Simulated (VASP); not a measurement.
# MnS: G0W0, by functional and Hubbard U

MnS, F-43m (no. 216), 2 atoms in the cell.

| Functional | Hubbard U | Static dielectric constant, RPA | Mean Z within 1 eV of the Fermi level | Time (s) |
|---|---|---|---|---|
| PBE | – | 29.7 | 0.64 | 22 |
| PBE | Mn shell d, U 3 | 56.1 | 0.65 | 24 |
| PBE | Mn shell d, U 5 | 109.0 | 0.70 | 23 |
| HSE06 | – | 106.3 | 0.69 | 112 |

Limits: the starting point has no gap, which spoils the screening, so the quasiparticle levels aren't sound.

## Input of the first row

INCAR.step1:
```
SYSTEM = MnS
PREC = Accurate
ENCUT = 300
ISMEAR = 0
SIGMA = 0.05
LASPH = .True.
LREAL = .False.
ISPIN = 2
MAGMOM = 4 0
LORBIT = 11
LMAXMIX = 4
GGA = PE
ALGO = All
EDIFF = 1E-8
NELM = 150
LWAVE = .True.
LCHARG = .False.
ISEARCH = 1
KPAR = 4
```

INCAR.step2, as INCAR.step1 but for:
```
- ALGO = All
- NELM = 150
- ISEARCH = 1
+ ALGO = Exact
+ NELM = 1
+ ISTART = 1
+ NBANDS = 84
+ LOPTICS = .True.
```

INCAR.step3:
```
SYSTEM = MnS
PREC = Accurate
ENCUT = 300
ISMEAR = 0
SIGMA = 0.05
LASPH = .True.
LREAL = .False.
ISPIN = 2
MAGMOM = 4 0
LORBIT = 11
LMAXMIX = 4
GGA = PE
ALGO = EVGW0
NBANDS = 84
NBANDSGW = 16
ENCUTGW = 130
NOMEGA = 48
PRECFOCK = Fast
ISTART = 1
LWAVE = .False.
LCHARG = .False.
NELMGW = 1
KPAR = 4
```

KPOINTS:
```
k-points
0
Gamma
  3 3 3
```

POSCAR:
```
MnS
1.0
    0.0000000000      2.4734634191      2.4734634191
    2.4734634191      0.0000000000      2.4734634191
    2.4734634191      2.4734634191      0.0000000000
Mn S
1 1
Direct
    0.0000000000      0.0000000000      0.0000000000
    0.7500000000      0.7500000000      0.7500000000
```

Commands (each step's output is kept before the next begins):
```
cat potpaw_PBE.64/Mn_GW/POTCAR potpaw_PBE.64/S_GW/POTCAR > POTCAR
cp INCAR.step1 INCAR
mpirun -np 4 vasp_std > vasp.out
cp INCAR.step2 INCAR
mpirun -np 4 vasp_std > vasp.out
cp INCAR.step3 INCAR
mpirun -np 4 vasp_std > vasp.out
```

Changes of row 3 against the first:
```
(all steps)
+ LDAU = True
+ LDAUTYPE = 2
+ LDAUL = 2 -1
+ LDAUU = 5 0
+ LDAUJ = 0 0
```

VASP 6.6.1 took 22 s on 4 cores (Intel Xeon 6975P-C (Granite Rapids)), a shared host.
